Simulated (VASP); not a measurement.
# GaSb: pressure against volume, fitted and tested on a withheld row

System: GaSb, 1 Ga and 1 Sb in the cell, space group F-43m. From the study “GaSb: structure and properties in VASP”.

Method: optB86b-vdW; plane waves and PAW (Ga_d, Sb) (VASP 6.6.1). Settings shared by all rows: PAW datasets (Ga_d, Sb), PAW release PBE 64, 6×6×6 k-mesh, ENCUT 400 eV, ISMEAR 0, SIGMA 0.05 eV. Spin-orbit coupling is left out, and with elements this heavy it would split and shift bands near the edges, and it can change the kind of a small gap. No search among competing phases was made, and a listed structure need not be the one stable at ambient conditions. All values are for a static lattice at zero temperature.

Each row is one run; the cell is scaled evenly and the fractional positions agree within 0.0002.

Results; the value marked ? is withheld:

```csv
volume (Å³/atom),pressure (GPa)
27.497,3.304
28.082,2.043
28.667,1.033
29.252,?
29.837,-0.926
30.422,-1.747
31.007,-2.483
```

**Question.** Choose a law, fit it, and give the withheld pressure (volume = 29.252 Å³/atom).

**Law.** The bulk modulus is B = −dP/d ln V, and it changes with volume, so the pressure is fitted as a parabola in u = ln(V/29.252). In symbols, P = c0 + c1 u + c2 u², with pressure in GPa.

**Fit.** Least squares on 6 rows gives c0 = -0.0078531, c1 = -47.7435 and c2 = 89.3731.

```
volume (Å³/atom)          u  computed      fit  computed − fit
          27.497  -0.061871     3.304   3.2882          0.0158
          28.082  -0.040819     2.043   2.0899         -0.0469
          28.667  -0.020201     1.033   0.9931          0.0399
          29.837   0.019801    -0.926  -0.9182         -0.0078
          30.422   0.039218    -1.747  -1.7428         -0.0042
          31.007   0.058265    -2.483  -2.4862          0.0032
```

At V = 29.252, where u = 0, the slope gives B = −dP/d ln V = 47.7 GPa. The fit crosses zero pressure at u = -1.6e-4, V = 29.25 Å³/atom.

**Prediction.** At volume = 29.252 Å³/atom, u = 0, so the law predicts -0.0079 GPa. The computed value is -0.003 GPa, 0.0049 above the prediction. The row lies between fitted rows, so this is an interpolation. The miss is smaller than the rms residual of the fit, 0.0262.

Measured cost of this study's runs, whether or not they are used above (VASP, SCF, optB86b-vdW, GaSb, 2 atoms, k-mesh 6×6×6, cutoff 400 eV): 7 runs, 26 to 38 s each, on 2 MPI ranks of AMD EPYC 7R43 (Zen 3), shared host.

[Lines on the potential files, build, host, timing and source positions are cut from VASP's logs without a mark.]

[Logs are printed without paths, hosts, clocks, repeated set-up lines and the standing remarks that a program may print on its own settings, such as how far it seeks lower states.]

[Hosts, paths, dates, database ids (printed as entryN), source tags and the programs' standing remarks are cut or masked in the printed files.]

[A measured line is paired with the nearest computed mode of its activity, which favours agreement.]

[In band tables of VASP the shares of atoms and orbitals are scaled to a sum of 1 inside the atoms' spheres.]
